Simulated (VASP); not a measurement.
# LaBi3 (Pm-3m) in VASP: further runs, part 2 of 2

VASP 6.6.1. Earlier steps stand in the parts before.

### 4 Single point, PBEsol

Contents of INCAR:

```
SYSTEM = LaBi3
ALGO = Normal ; EDIFF = 1E-6
ENCUT = 500 ; GGA = PS
GGA_COMPAT = .False. ; ISIF = 2
ISMEAR = 0 ; LASPH = .True.
LCHARG = .True. ; LELF = .True.
LMAXMIX = 6 ; LREAL = .False.
LVHAR = .True. ; LWAVE = .False.
NBANDS = 36 ; NELM = 200
PREC = Accurate ; SIGMA = 0.2
```

Contents of KPOINTS:

```
k-points
0
Gamma
  5 5 5
  0 0 0
```

Contents of POSCAR:

```
LaBi3
1.0
    5.0117600000      0.0000000000      0.0000000000
    0.0000000000      5.0117600000      0.0000000000
    0.0000000000      0.0000000000      5.0117600000
La Bi
1 3
Direct
    0.0000000000      0.0000000000      0.0000000000
    0.5000000000      0.0000000000      0.5000000000
    0.0000000000      0.5000000000      0.5000000000
    0.5000000000      0.5000000000      0.0000000000
```

Potentials or basis: VASP PAW PBE potentials, release 64 (La, Bi_d).

On the command line:

```
cat potpaw_PBE.64/La/POTCAR potpaw_PBE.64/Bi_d/POTCAR > POTCAR
mpirun -np 1 vasp_std > vasp.out
```

OUTCAR:

```text
SYSTEM = LaBi3
   EDIFF = 1E-6
   ENCUT = 500
   GGA = PS
   ISIF = 2
   ISMEAR = 0
   LASPH = .True.
   LREAL = .False.
   NELM = 200
   PREC = Accurate

 ion  position               nearest neighbor table
   1  0.000  0.000  0.000-   2 3.54   3 3.54   4 3.54   2 3.54   3 3.54   3 3.54   4 3.54   3 3.54
                             2 3.54   4 3.54   2 3.54   4 3.54
   2  0.500  0.000  0.500-   1 3.54   3 3.54   4 3.54   1 3.54   4 3.54   3 3.54   4 3.54   4 3.54
                             1 3.54   3 3.54   1 3.54   3 3.54
   3  0.000  0.500  0.500-   1 3.54   2 3.54   4 3.54   1 3.54   4 3.54   1 3.54   2 3.54   1 3.54
                             2 3.54   4 3.54   4 3.54   2 3.54
   4  0.500  0.500  0.000-   1 3.54   2 3.54   3 3.54   2 3.54   3 3.54   1 3.54   2 3.54   2 3.54
                             1 3.54   3 3.54   3 3.54   1 3.54

  LATTYP: Found a simple cubic cell.
 ALAT       =     5.0117600000

  Lattice vectors:

 A1 = (   5.0117600000,   0.0000000000,   0.0000000000)
 A2 = (   0.0000000000,   5.0117600000,   0.0000000000)
 A3 = (   0.0000000000,   0.0000000000,   5.0117600000)

Analysis of symmetry for initial positions (statically):
=====================================================================
 Subroutine PRICEL returns:
 Original cell was already a primitive cell.

 Routine SETGRP: Setting up the symmetry group for a
 simple cubic supercell.

 Subroutine GETGRP returns: Found 48 space group operations
 (whereof 48 operations were pure point group operations)
 out of a pool of 48 trial point group operations.

The static configuration has the point symmetry O_h .

Analysis of symmetry for dynamics (positions and initial velocities):
=====================================================================
 Subroutine PRICEL returns:
 Original cell was already a primitive cell.

 Routine SETGRP: Setting up the symmetry group for a
 simple cubic supercell.

[... 111 lines left out ...]
   IMIX   =      4    mixing-type and parameters
     AMIX     =   0.40;   BMIX     =  1.00
     AMIX_MAG =   1.60;   BMIX_MAG =  1.00
  volume/ion in A,a.u.               =      31.47       212.38
  Fermi-wavevector in a.u.,A,eV,Ry     =   1.249723  2.361635 21.249696  1.561809
  Thomas-Fermi vector in A             =   2.383751
   LORBIT       =      0    0 simple, 1 ext, 2 COOP (PROOUT), +10 PAW based schemes
   GGA     = PS    functional components
   LHFCALC =     F    Hartree Fock is set to
   AEXX    =    0.0000 exact exchange contribution
   IVDW    =     0    specifies the selected vdW correction
   LEPSILON=     F    determine dielectric tensor
   LRPA    =     F    only Hartree local field effects (RPA)
 non-spin polarized calculation
 Gauss-broadening in eV      SIGMA  =   0.20
  energy-cutoff  :      500.00
  volume of cell :      125.88
 maximum number of plane-waves:      3205
 NGX is ok and might be reduce to    40
   NGX = 19   NGY = 19   NGZ = 19

 number of electron      56.0000020 magnetization

 Free energy of the ion-electron system (eV)
  ---------------------------------------------------
  ext. energy  EPLUGINS =         0.00000000
  ---------------------------------------------------
  free energy    TOTEN  =       -20.68522539 eV

  energy without entropy =      -20.63418415  energy(sigma->0) =      -20.65970477

 E-fermi :   8.1917     XC(G=0): -10.3673

 val. band max:        8.0539306559   @ k =   0.0000   0.0000   0.0000
 cond. band min:       8.2067332683   @ k =   0.4000   0.2000   0.0000
 fundamental gap:      0.1528026124
 Fermi energy:         8.1917359178

 k-point     1 :       0.0000    0.0000    0.0000
  band No.  band energies     occupation
      1     -24.9549      2.00000
      2     -14.5393      2.00000
      3     -14.5361      2.00000
      4     -14.5361      2.00000
      5     -14.5361      2.00000
      6     -14.4241      2.00000
[... 379 lines left out ...]
     35      10.1248      0.00000
     36      10.2786      0.00000

------------------------ aborting loop because EDIFF is reached ----------------------------------------

  FORCE on cell =-STRESS in cart. coord.  units (eV):
  Direction    XX          YY          ZZ          XY          YZ          ZX
  --------------------------------------------------------------------------------------
  -------------------------------------------------------------------------------------
  Total       -1.9187368     -1.9187368     -1.9187368     -0.0000000      0.0000000     -0.0000000
  in kB      -24.4205355    -24.4205355    -24.4205355     -0.0000000      0.0000000     -0.0000000
  external PRESSURE =     -24.4205355 kB  Pullay stress =       0.0000000 kB

 VOLUME and BASIS-vectors are now :
 -----------------------------------------------------------------------------
  energy-cutoff  :      500.00
  volume of cell :      125.88
      direct lattice vectors                 reciprocal lattice vectors
     5.011760000  0.000000000  0.000000000     0.199530704  0.000000000  0.000000000
     0.000000000  5.011760000  0.000000000     0.000000000  0.199530704  0.000000000
     0.000000000  0.000000000  5.011760000     0.000000000  0.000000000  0.199530704

 POSITION                                       TOTAL-FORCE (eV/Angst)
 -----------------------------------------------------------------------------------
      0.00000      0.00000      0.00000         0.000000      0.000000      0.000000
      2.50588      0.00000      2.50588         0.000000      0.000000      0.000000
      0.00000      2.50588      2.50588         0.000000      0.000000      0.000000
      2.50588      2.50588      0.00000         0.000000      0.000000      0.000000
 -----------------------------------------------------------------------------------
    total drift:                               -0.000000     -0.000000     -0.000000

  FREE ENERGIE OF THE ION-ELECTRON SYSTEM (eV)
  ---------------------------------------------------
  free  energy   TOTEN  =       -20.6852253942 eV

  energy  without entropy=      -20.6341841528  energy(sigma->0) =      -20.65970477
```

stdout:

```text
POSCAR found type information on POSCAR LaBi
 POSCAR found :  2 types and       4 ions
 scaLAPACK will be used
 -----------------------------------------------------------------------------
|                                                                             |
|                                                                             |
|     You enforced a specific xc type in the INCAR file but a different       |
|     I HOPE YOU KNOW WHAT YOU ARE DOING!                                     |
|                                                                             |
 -----------------------------------------------------------------------------

 LDA part: xc-table for (Slater+PW92), standard interpolation
 POSCAR, INCAR and KPOINTS ok, starting setup
 FFT: planning ... GRIDC
 FFT: planning ... GRID_SOFT
 FFT: planning ... GRID
 WAVECAR not read
 entering main loop
```

It took 54 s on 1 thread of Intel Xeon Platinum 8259CL at 2.50GHz (Skylake/Cascade Lake), shared host; peak memory 0.26 GiB.

Results:

```yaml
Free_energy: -20.6852 eV
Pressure: -2.4 GPa
Band_gap_on_the_k_mesh: zero (bands 28 and 29 overlap by 1.50 eV)
```

Levels at points of the mesh, in eV from the Fermi level:
```csv
k point,band 24,band 25,band 26,band 27,band 28,band 29,band 30,band 31,band 32,band 33
"(0.00, 0.00, 0.00)",-3.41,-3.41,-0.14,-0.14,-0.14,0.79,0.79,1.26,1.26,1.26
```

Caveat: the PAW data sets were made with another functional, which shifts forces and pressure a little; spin-orbit coupling is left out, which moves the levels of the heavy elements.

### 5 Single point, PBEsol

Contents of INCAR:

```
PREC = Accurate ; ENCUT = 500
EDIFF = 1E-6 ; ISMEAR = 0
SIGMA = 0.1 ; LREAL = False
LASPH = True ; NELM = 200
ALGO = Normal ; ISIF = 2
LWAVE = False ; LCHARG = False
GGA = PS ; NBANDS = 36
GGA_COMPAT = False ; LMAXMIX = 6
```

Contents of KPOINTS:

```
regular mesh
0
Gamma
  5 5 5
```

POSCAR is that of step 4.

On the command line:

```
cat potpaw_PBE.64/La/POTCAR potpaw_PBE.64/Bi_d/POTCAR > POTCAR
mpirun -np 1 vasp_std > vasp.out
```

Wall time 56 s (1 thread of Intel Xeon Platinum 8259CL at 2.50GHz (Skylake/Cascade Lake), shared host); peak memory 0.26 GiB.

It converged, with:

```
Free energy            : -20.6620 eV
Pressure               : -2.4 GPa
Band gap on the k mesh : zero (bands 28 and 29 overlap by 1.49 eV)
```

Levels at points of the mesh, in eV from the Fermi level:
| k point | band 24 | band 25 | band 26 | band 27 | band 28 | band 29 | band 30 | band 31 | band 32 | band 33 |
| --- | --- | --- | --- | --- | --- | --- | --- | --- | --- | --- |
| (0.00, 0.00, 0.00) | -3.42 | -3.42 | -0.15 | -0.15 | -0.15 | 0.78 | 0.78 | 1.25 | 1.25 | 1.25 |

Caveat: the PAW data sets were made with another functional, which shifts forces and pressure a little; spin-orbit coupling is left out, which moves the levels of the heavy elements.

### 6 Overview

```tsv
smearing	gap on the mesh (eV)	pressure (GPa)
gaussian 0.5 eV	none	-2.4
gaussian 0.3 eV	none	-2.4
gaussian 0.2 eV	none	-2.4
gaussian 0.1 eV	none	-2.4
```

Alike in all rows: task single point; level PBEsol; potentials or basis VASP PAW PBE potentials, release 64 (La, Bi_d); no spin polarisation; cell as given; k mesh 5 × 5 × 5; cutoff (eV) 500.

Caveats: the PAW data sets were made with another functional, which shifts forces and pressure a little; spin-orbit coupling is left out, which moves the levels of the heavy elements; so wide a smearing shifts energies and pressures (at least some runs).

Total energies depend on the potentials used, so only differences within one code and one set of settings carry meaning.
